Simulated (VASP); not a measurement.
# Li2Si (R-3m) in VASP: a series of runs, part 2 of 2

VASP 6.6.1.

## (3) Single point, PBEsol

This run uses another cell than the first one, of 16.35 Å³/atom, 1.032 times its volume.

File INCAR:

```
SYSTEM = Li2Si
PREC = Accurate
ENCUT = 520
EDIFF = 1E-7
ISMEAR = 1
SIGMA = 0.1
LREAL = .False.
LASPH = .True.
NELM = 80
ALGO = Normal
ISIF = 2
LWAVE = .False.
LCHARG = .False.
GGA = PS
NBANDS = 19
```

File KPOINTS:

```
Automatic mesh
0
Gamma
  6 6 6
  0 0 0
```

File POSCAR:

```
Li2Si
1.0
    2.1563992925      1.2449975989      6.0912715115
   -2.1563992925      1.2449975989      6.0912715115
    0.0000000000     -2.4899951978      6.0912715115
Li Si
4 2
Direct
    0.3590000000      0.3590000000      0.3590000000
    0.6410000000      0.6410000000      0.6410000000
    0.7949500000      0.7949500000      0.7949500000
    0.2050500000      0.2050500000      0.2050500000
    0.0614700000      0.0614700000      0.0614700000
    0.9385300000      0.9385300000      0.9385300000
```

Potentials or basis: VASP PAW PBE potentials, release 64 (Li_sv, Si).

On the command line:

```bash
$ cat potpaw_PBE.64/Li_sv/POTCAR potpaw_PBE.64/Si/POTCAR > POTCAR
$ mpirun -np 1 vasp_std > vasp.out
```

OUTCAR:

```text
SYSTEM = Li2Si
   PREC = Accurate
   ENCUT = 520
   EDIFF = 1E-7
   ISMEAR = 1
   LREAL = .False.
   LASPH = .True.
   NELM = 80
   ISIF = 2
   GGA = PS

 ion  position               nearest neighbor table
   1  0.359  0.359  0.359-   5 2.57   5 2.57   5 2.57
   2  0.641  0.641  0.641-   6 2.57   6 2.57   6 2.57
   3  0.795  0.795  0.795-   6 2.62   5 2.77   5 2.77   5 2.77
   4  0.205  0.205  0.205-   5 2.62   6 2.77   6 2.77   6 2.77
   5  0.061  0.061  0.061-   6 2.25   1 2.57   1 2.57   1 2.57   4 2.62   3 2.77   3 2.77   3 2.77

   6  0.939  0.939  0.939-   5 2.25   2 2.57   2 2.57   2 2.57   3 2.62   4 2.77   4 2.77   4 2.77

  LATTYP: Found a trigonal (rhomboedric) cell.
 ALAT       =     6.5805520708
 COS(alpha) =     0.7852349057

  Lattice vectors:

 A1 = (   2.1563992925,   1.2449975989,   6.0912715115)
 A2 = (  -2.1563992925,   1.2449975989,   6.0912715115)
 A3 = (   0.0000000000,  -2.4899951978,   6.0912715115)

Analysis of symmetry for initial positions (statically):
=====================================================================
 Subroutine PRICEL returns:
 Original cell was already a primitive cell.

 Routine SETGRP: Setting up the symmetry group for a
 trigonal (rhombohedral) supercell.

 Subroutine GETGRP returns: Found 12 space group operations
 (whereof 12 operations were pure point group operations)
 out of a pool of 12 trial point group operations.

The static configuration has the point symmetry D_3d.

Analysis of symmetry for dynamics (positions and initial velocities):
=====================================================================
 Subroutine PRICEL returns:
 Original cell was already a primitive cell.

 Routine SETGRP: Setting up the symmetry group for a
 trigonal (rhombohedral) supercell.

 Subroutine GETGRP returns: Found 12 space group operations
[... 127 lines left out ...]
   EFERMI_NEDOS =   21; number of points for ismear=-14 and -15
   IALGO  =     38    algorithm
   IMIX   =      4    mixing-type and parameters
     AMIX     =   0.40;   BMIX     =  1.00
     AMIX_MAG =   1.60;   BMIX_MAG =  1.00
  volume/ion in A,a.u.               =      16.35       110.36
  Fermi-wavevector in a.u.,A,eV,Ry     =   0.963457  1.820671 12.629611  0.928250
  Thomas-Fermi vector in A             =   2.093004
   LORBIT       =      0    0 simple, 1 ext, 2 COOP (PROOUT), +10 PAW based schemes
   GGA     = PS    functional components
   LHFCALC =     F    Hartree Fock is set to
   AEXX    =    0.0000 exact exchange contribution
   IVDW    =     0    specifies the selected vdW correction
   LEPSILON=     F    determine dielectric tensor
   LRPA    =     F    only Hartree local field effects (RPA)
 non-spin polarized calculation
 Methfessel and Paxton  Order N= 1 SIGMA  =   0.10
  energy-cutoff  :      520.00
  volume of cell :       98.12
 maximum number of plane-waves:      2666
 NGX is ok and might be reduce to    50
   NGX = 25   NGY = 25   NGZ = 25

 number of electron      20.0000007 magnetization

 Free energy of the ion-electron system (eV)
  ---------------------------------------------------
  ext. energy  EPLUGINS =         0.00000000
  ---------------------------------------------------
  free energy    TOTEN  =       -20.69508369 eV

  energy without entropy =      -20.69401843  energy(sigma->0) =      -20.69472860

 E-fermi :   3.2216     XC(G=0):  -8.5549

 val. band max:        3.2199688375   @ k =  -0.1667   0.3333   0.1667
 cond. band min:       3.3115866137   @ k =  -0.3333   0.3333   0.1667
 fundamental gap:      0.0916177762
 Fermi energy:         3.2216060535

 k-point     1 :       0.0000    0.0000    0.0000
  band No.  band energies     occupation
      1     -42.3036      2.00000
      2     -42.2823      2.00000
      3     -42.0438      2.00000
      4     -41.9993      2.00000
      5      -6.1938      2.00000
      6      -2.7325      2.00000
[... 505 lines left out ...]
      6      -2.3807      2.00000
[... 11 lines left out ...]
     18      10.2478      0.00000
     19      10.9950      0.00000

 [... further k-points ...]
[... 5 lines left out ...]
  --------------------------------------------------------------------------------------
  -------------------------------------------------------------------------------------
  Total        0.0989275      0.0989275      0.4182661      0.0000000     -0.0000000      0.0000000
  in kB        1.6153654      1.6153651      6.8297742      0.0000000     -0.0000000      0.0000000
  external PRESSURE =       3.3535016 kB  Pullay stress =       0.0000000 kB

 VOLUME and BASIS-vectors are now :
 -----------------------------------------------------------------------------
  energy-cutoff  :      520.00
  volume of cell :       98.12
      direct lattice vectors                 reciprocal lattice vectors
     2.156399293  1.244997599  6.091271511     0.231868004  0.133869067  0.054723112
    -2.156399293  1.244997599  6.091271511    -0.231868004  0.133869067  0.054723112
     0.000000000 -2.489995198  6.091271511     0.000000000 -0.267738133  0.054723112

 POSITION                                       TOTAL-FORCE (eV/Angst)
 -----------------------------------------------------------------------------------
      0.00000      0.00000      6.56030         0.000000     -0.000000     -0.101751
      0.00000      0.00000     11.71352         0.000000     -0.000000      0.101751
      0.00000      0.00000     14.52677         0.000000      0.000000     -0.013172
      0.00000      0.00000      3.74705         0.000000      0.000000      0.013172
      0.00000      0.00000      1.12329         0.000000     -0.000000      0.289827
      0.00000      0.00000     17.15052         0.000000     -0.000000     -0.289827
 -----------------------------------------------------------------------------------
    total drift:                                0.000000      0.000000     -0.000000

  FREE ENERGIE OF THE ION-ELECTRON SYSTEM (eV)
  ---------------------------------------------------
  free  energy   TOTEN  =       -20.6950836890 eV

  energy  without entropy=      -20.6940184263  energy(sigma->0) =      -20.69472860
```

OSZICAR:

```text
N       E                     dE             d eps       ncg     rms          rms(c)
DAV:   1     0.758533022779E+02    0.75853E+02   -0.84879E+03  1216   0.102E+03
DAV:   2    -0.568159249226E+01   -0.81535E+02   -0.78310E+02  1407   0.235E+02
DAV:   3    -0.204018312174E+02   -0.14720E+02   -0.14584E+02  2319   0.504E+01
DAV:   4    -0.210955229862E+02   -0.69369E+00   -0.69228E+00  1648   0.182E+01
DAV:   5    -0.211491954920E+02   -0.53673E-01   -0.53665E-01  1993   0.365E+00    0.441E+00
DAV:   6    -0.207491601132E+02    0.40004E+00   -0.44775E-01  1401   0.285E+00    0.245E+00
DAV:   7    -0.206973272652E+02    0.51833E-01   -0.24975E-01  1725   0.237E+00    0.789E-01
DAV:   8    -0.206956147004E+02    0.17126E-02   -0.41865E-02  1522   0.113E+00    0.238E-01
DAV:   9    -0.206950982678E+02    0.51643E-03   -0.57015E-03  1512   0.359E-01    0.160E-01
DAV:  10    -0.206950739521E+02    0.24316E-04   -0.76340E-04  1621   0.155E-01    0.487E-02
DAV:  11    -0.206950845273E+02   -0.10575E-04   -0.14056E-04  1678   0.648E-02    0.223E-02
DAV:  12    -0.206950841983E+02    0.32897E-06   -0.91253E-06  1645   0.191E-02    0.181E-02
DAV:  13    -0.206950837565E+02    0.44183E-06   -0.19037E-06  1651   0.615E-03    0.201E-03
DAV:  14    -0.206950836890E+02    0.67494E-07   -0.26959E-07  1392   0.293E-03
   1 F= -.20695084E+02 E0= -.20694729E+02  d E =-.106526E-02
```

It took 2.6 min on 1 thread of Intel Xeon Platinum 8259CL at 2.50GHz (Skylake/Cascade Lake), shared host; peak memory 0.33 GiB.

Results:

```
Free energy            : -20.6951 eV
Largest force          : 0.290 eV/Å
Band gap on the k mesh : zero (band 10 reaches 4.94 eV, above the bottom of band 11 at 2.66 eV)
```

Forces in eV/Å, atoms in the order of the input:
```
Li   0.000  0.000 -0.102
Li   0.000  0.000  0.102
Li   0.000  0.000 -0.013
Li   0.000  0.000  0.013
Si   0.000  0.000  0.290
Si   0.000  0.000 -0.290
```

Levels at points of the mesh, in eV from the Fermi level:
| k point | band 6 | band 7 | band 8 | band 9 | band 10 | band 11 | band 12 | band 13 | band 14 | band 15 |
| --- | --- | --- | --- | --- | --- | --- | --- | --- | --- | --- |
| (0.00, 0.00, 0.00) | -5.95 | -3.44 | -0.71 | -0.71 | 1.55 | 1.55 | 2.44 | 2.68 | 2.68 | 3.83 |
| (0.50, 0.00, 0.00) | -5.35 | -3.87 | -2.33 | -1.92 | -1.26 | 0.22 | 1.44 | 2.43 | 3.64 | 5.98 |
| (0.50, 0.50, 0.00) | -5.56 | -3.64 | -2.51 | -2.16 | -1.15 | 1.36 | 2.07 | 2.21 | 3.70 | 4.33 |
| (0.50, 0.50, 0.50) | -6.64 | -1.60 | -0.86 | -0.86 | 0.91 | 2.13 | 2.13 | 2.77 | 2.77 | 2.81 |

Caveat: the cutoff is under 1.25 times the usual one of these potentials, so pressure, stress and relaxed cells hold a basis-set (Pulay) error; the PAW data sets were made with another functional, which shifts forces and pressure a little.

## (4) Single point, PBEsol

This run uses another cell than the first one, of 16.85 Å³/atom, 1.063 times its volume.

File INCAR:

```
SYSTEM = Li2Si
ALGO = Normal ; EDIFF = 1E-6
ENCUT = 520 ; GGA = PS
ISIF = 2 ; ISMEAR = 1
LASPH = .TRUE. ; LCHARG = .FALSE.
LREAL = .FALSE. ; LWAVE = .FALSE.
NBANDS = 19 ; NELM = 100
PREC = Accurate ; SIGMA = 0.1
```

File KPOINTS:

```
k-points
0
G
  6 6 6
  0 0 0
```

Edit POSCAR of step 3 so:

```diff
@@ -2,5 +2,5 @@
 1.0
-    2.1563992925      1.2449975989      6.0912715115
-   -2.1563992925      1.2449975989      6.0912715115
-    0.0000000000     -2.4899951978      6.0912715115
+    2.1781825779      1.2575741834      6.1528036713
+   -2.1781825779      1.2575741834      6.1528036713
+    0.0000000000     -2.5151483668      6.1528036713
 Li Si
```

On the command line:

```bash
$ cat potpaw_PBE.64/Li_sv/POTCAR potpaw_PBE.64/Si/POTCAR > POTCAR
$ mpirun -np 1 vasp_std > vasp.out
```

It took 1.8 min on 1 thread of Intel Xeon Platinum 8259CL at 2.50GHz (Skylake/Cascade Lake), shared host; peak memory 0.33 GiB.

Results (log left out):

| Item | Value |
| --- | --- |
| Free energy | -20.6923 eV |
| Largest force | 0.091 eV/Å |
| Band gap on the k mesh | zero (band 10 reaches 4.72 eV, above the bottom of band 11 at 2.50 eV) |

Forces in eV/Å, atoms in the order of the input:
```
Li   0.000  0.000 -0.091
Li   0.000  0.000  0.091
Li   0.000  0.000 -0.020
Li   0.000  0.000  0.020
Si   0.000  0.000  0.085
Si   0.000  0.000 -0.085
```

Levels at points of the mesh, in eV from the Fermi level:
```
           k point  band 6  band 7  band 8  band 9  band 10  band 11  band 12  band 13  band 14  band 15
(0.00, 0.00, 0.00)   -5.93   -3.39   -0.71   -0.71     1.51     1.51     2.35     2.68     2.68     3.74
(0.50, 0.00, 0.00)   -5.35   -3.80   -2.31   -1.87    -1.23     0.22     1.43     2.39     3.56     5.84
(0.50, 0.50, 0.00)   -5.55   -3.57   -2.46   -2.11    -1.15     1.32     2.02     2.15     3.67     4.23
(0.50, 0.50, 0.50)   -6.59   -1.59   -0.85   -0.85     0.88     2.07     2.07     2.68     2.75     2.75
```

Caveat: the cutoff is under 1.25 times the usual one of these potentials, so pressure, stress and relaxed cells hold a basis-set (Pulay) error; the PAW data sets were made with another functional, which shifts forces and pressure a little.

## (5) Single point, PBEsol

This run uses another cell than the first one, of 17.35 Å³/atom, 1.095 times its volume.

File INCAR:

```
  ALGO = Normal
  EDIFF = 1E-6
  ENCUT = 520
  GGA = PS
  ISIF = 2
  ISMEAR = 1
  LASPH = True
  LCHARG = False
  LREAL = False
  LWAVE = False
  NBANDS = 19
  NELM = 80
  PREC = Accurate
  SIGMA = 0.1
```

File KPOINTS:

```
k-points
0
Gamma
  6 6 6
```

Edit POSCAR of step 4 so:

```diff
@@ -2,5 +2,5 @@
 1.0
-    2.1781825779      1.2575741834      6.1528036713
-   -2.1781825779      1.2575741834      6.1528036713
-    0.0000000000     -2.5151483668      6.1528036713
+    2.1995386709      1.2699041283      6.2131291228
+   -2.1995386709      1.2699041283      6.2131291228
+    0.0000000000     -2.5398082567      6.2131291228
 Li Si
```

On the command line:

```bash
$ cat potpaw_PBE.64/Li_sv/POTCAR potpaw_PBE.64/Si/POTCAR > POTCAR
$ mpirun -np 1 vasp_std > vasp.out
```

Wall time 1.8 min (1 thread of Intel Xeon Platinum 8259CL at 2.50GHz (Skylake/Cascade Lake), shared host); peak memory 0.33 GiB.

Results (log left out):

| Property | Result |
| --- | --- |
| Free energy | -20.6689 eV |
| Largest force | 0.097 eV/Å |
| Band gap on the k mesh | zero (band 10 reaches 4.51 eV, above the bottom of band 11 at 2.35 eV) |

Forces in eV/Å, atoms in the order of the input:
```
Li   0.000  0.000 -0.081
Li   0.000  0.000  0.081
Li   0.000  0.000 -0.027
Li   0.000  0.000  0.027
Si   0.000  0.000 -0.097
Si   0.000  0.000  0.097
```

Levels at points of the mesh, in eV from the Fermi level:
```
           k point  band 6  band 7  band 8  band 9  band 10  band 11  band 12  band 13  band 14  band 15
(0.00, 0.00, 0.00)   -5.91   -3.33   -0.70   -0.70     1.46     1.46     2.27     2.67     2.67     3.65
(0.50, 0.00, 0.00)   -5.35   -3.73   -2.29   -1.83    -1.21     0.21     1.41     2.34     3.49     5.71
(0.50, 0.50, 0.00)   -5.55   -3.51   -2.41   -2.07    -1.14     1.27     1.97     2.08     3.64     4.13
(0.50, 0.50, 0.50)   -6.54   -1.58   -0.84   -0.84     0.84     2.02     2.02     2.56     2.72     2.72
```

Caveat: the cutoff is under 1.25 times the usual one of these potentials, so pressure, stress and relaxed cells hold a basis-set (Pulay) error; the PAW data sets were made with another functional, which shifts forces and pressure a little.

## (6) Single point, PBEsol

This run uses another cell than the first one, of 17.86 Å³/atom, 1.126 times its volume.

File INCAR:

```
ALGO = Normal
EDIFF = 1E-7
ENCUT = 520
GGA = PS
ISIF = 2
ISMEAR = 1
LASPH = True
LCHARG = False
LREAL = False
LWAVE = False
NBANDS = 19
NELM = 80
PREC = Accurate
SIGMA = 0.1
```

KPOINTS is that of step 5.

Edit POSCAR of step 5 so:

```diff
@@ -2,5 +2,5 @@
 1.0
-    2.1995386709      1.2699041283      6.2131291228
-   -2.1995386709      1.2699041283      6.2131291228
-    0.0000000000     -2.5398082567      6.2131291228
+    2.2204879191      1.2819991813      6.2723053426
+   -2.2204879191      1.2819991813      6.2723053426
+    0.0000000000     -2.5639983626      6.2723053426
 Li Si
```

Potentials or basis: VASP PAW PBE potentials, release 64 (Li_sv, Si).

On the command line:

```bash
$ cat potpaw_PBE.64/Li_sv/POTCAR potpaw_PBE.64/Si/POTCAR > POTCAR
$ mpirun -np 1 vasp_std > vasp.out
```

It took 2.1 min on 1 thread of Intel Xeon Platinum 8259CL at 2.50GHz (Skylake/Cascade Lake), shared host; peak memory 0.32 GiB.

It converged, with:

- Free energy: -20.6278 eV
- Largest force: 0.259 eV/Å
- Band gap on the k mesh: zero (band 10 reaches 4.31 eV, above the bottom of band 11 at 2.21 eV)

Forces in eV/Å, atoms in the order of the input:
```
Li   0.000  0.000 -0.072
Li   0.000  0.000  0.072
Li   0.000  0.000 -0.034
Li   0.000  0.000  0.034
Si   0.000  0.000 -0.259
Si   0.000  0.000  0.259
```

Levels at points of the mesh, in eV from the Fermi level:
```
           k point  band 8  band 9  band 10  band 11  band 12  band 13
(0.00, 0.00, 0.00)   -0.69   -0.69     1.42     1.42     2.19     2.66
(0.50, 0.00, 0.00)   -2.26   -1.79    -1.18     0.21     1.39     2.29
(0.50, 0.50, 0.00)   -2.36   -2.02    -1.13     1.23     1.93     2.02
(0.50, 0.50, 0.50)   -0.83   -0.83     0.81     1.96     1.96     2.45
```

Caveat: the cutoff is under 1.25 times the usual one of these potentials, so pressure, stress and relaxed cells hold a basis-set (Pulay) error; the PAW data sets were made with another functional, which shifts forces and pressure a little.

## (7) The runs side by side

| cell | gap on the mesh (eV) | largest force (eV/Å) |
| --- | --- | --- |
| a = 6.513 Å, angles 38.3°, 6 atoms | none | 0.52 |
| a = 6.581 Å, angles 38.3°, 6 atoms | none | 0.29 |
| a = 6.647 Å, angles 38.3°, 6 atoms | none | 0.09 |
| a = 6.712 Å, angles 38.3°, 6 atoms | none | 0.10 |
| a = 6.776 Å, angles 38.3°, 6 atoms | none | 0.26 |

Alike in all rows: task single point; level PBEsol; potentials or basis VASP PAW PBE potentials, release 64 (Li_sv, Si); no spin polarisation; k mesh 6 × 6 × 6; cutoff (eV) 520; smearing methfessel-paxton 0.1 eV.

Caveats: the cutoff is under 1.25 times the usual one of these potentials, so pressure, stress and relaxed cells hold a basis-set (Pulay) error; the PAW data sets were made with another functional, which shifts forces and pressure a little.

Total energies depend on the potentials used, so only differences within one code and one set of settings carry meaning.
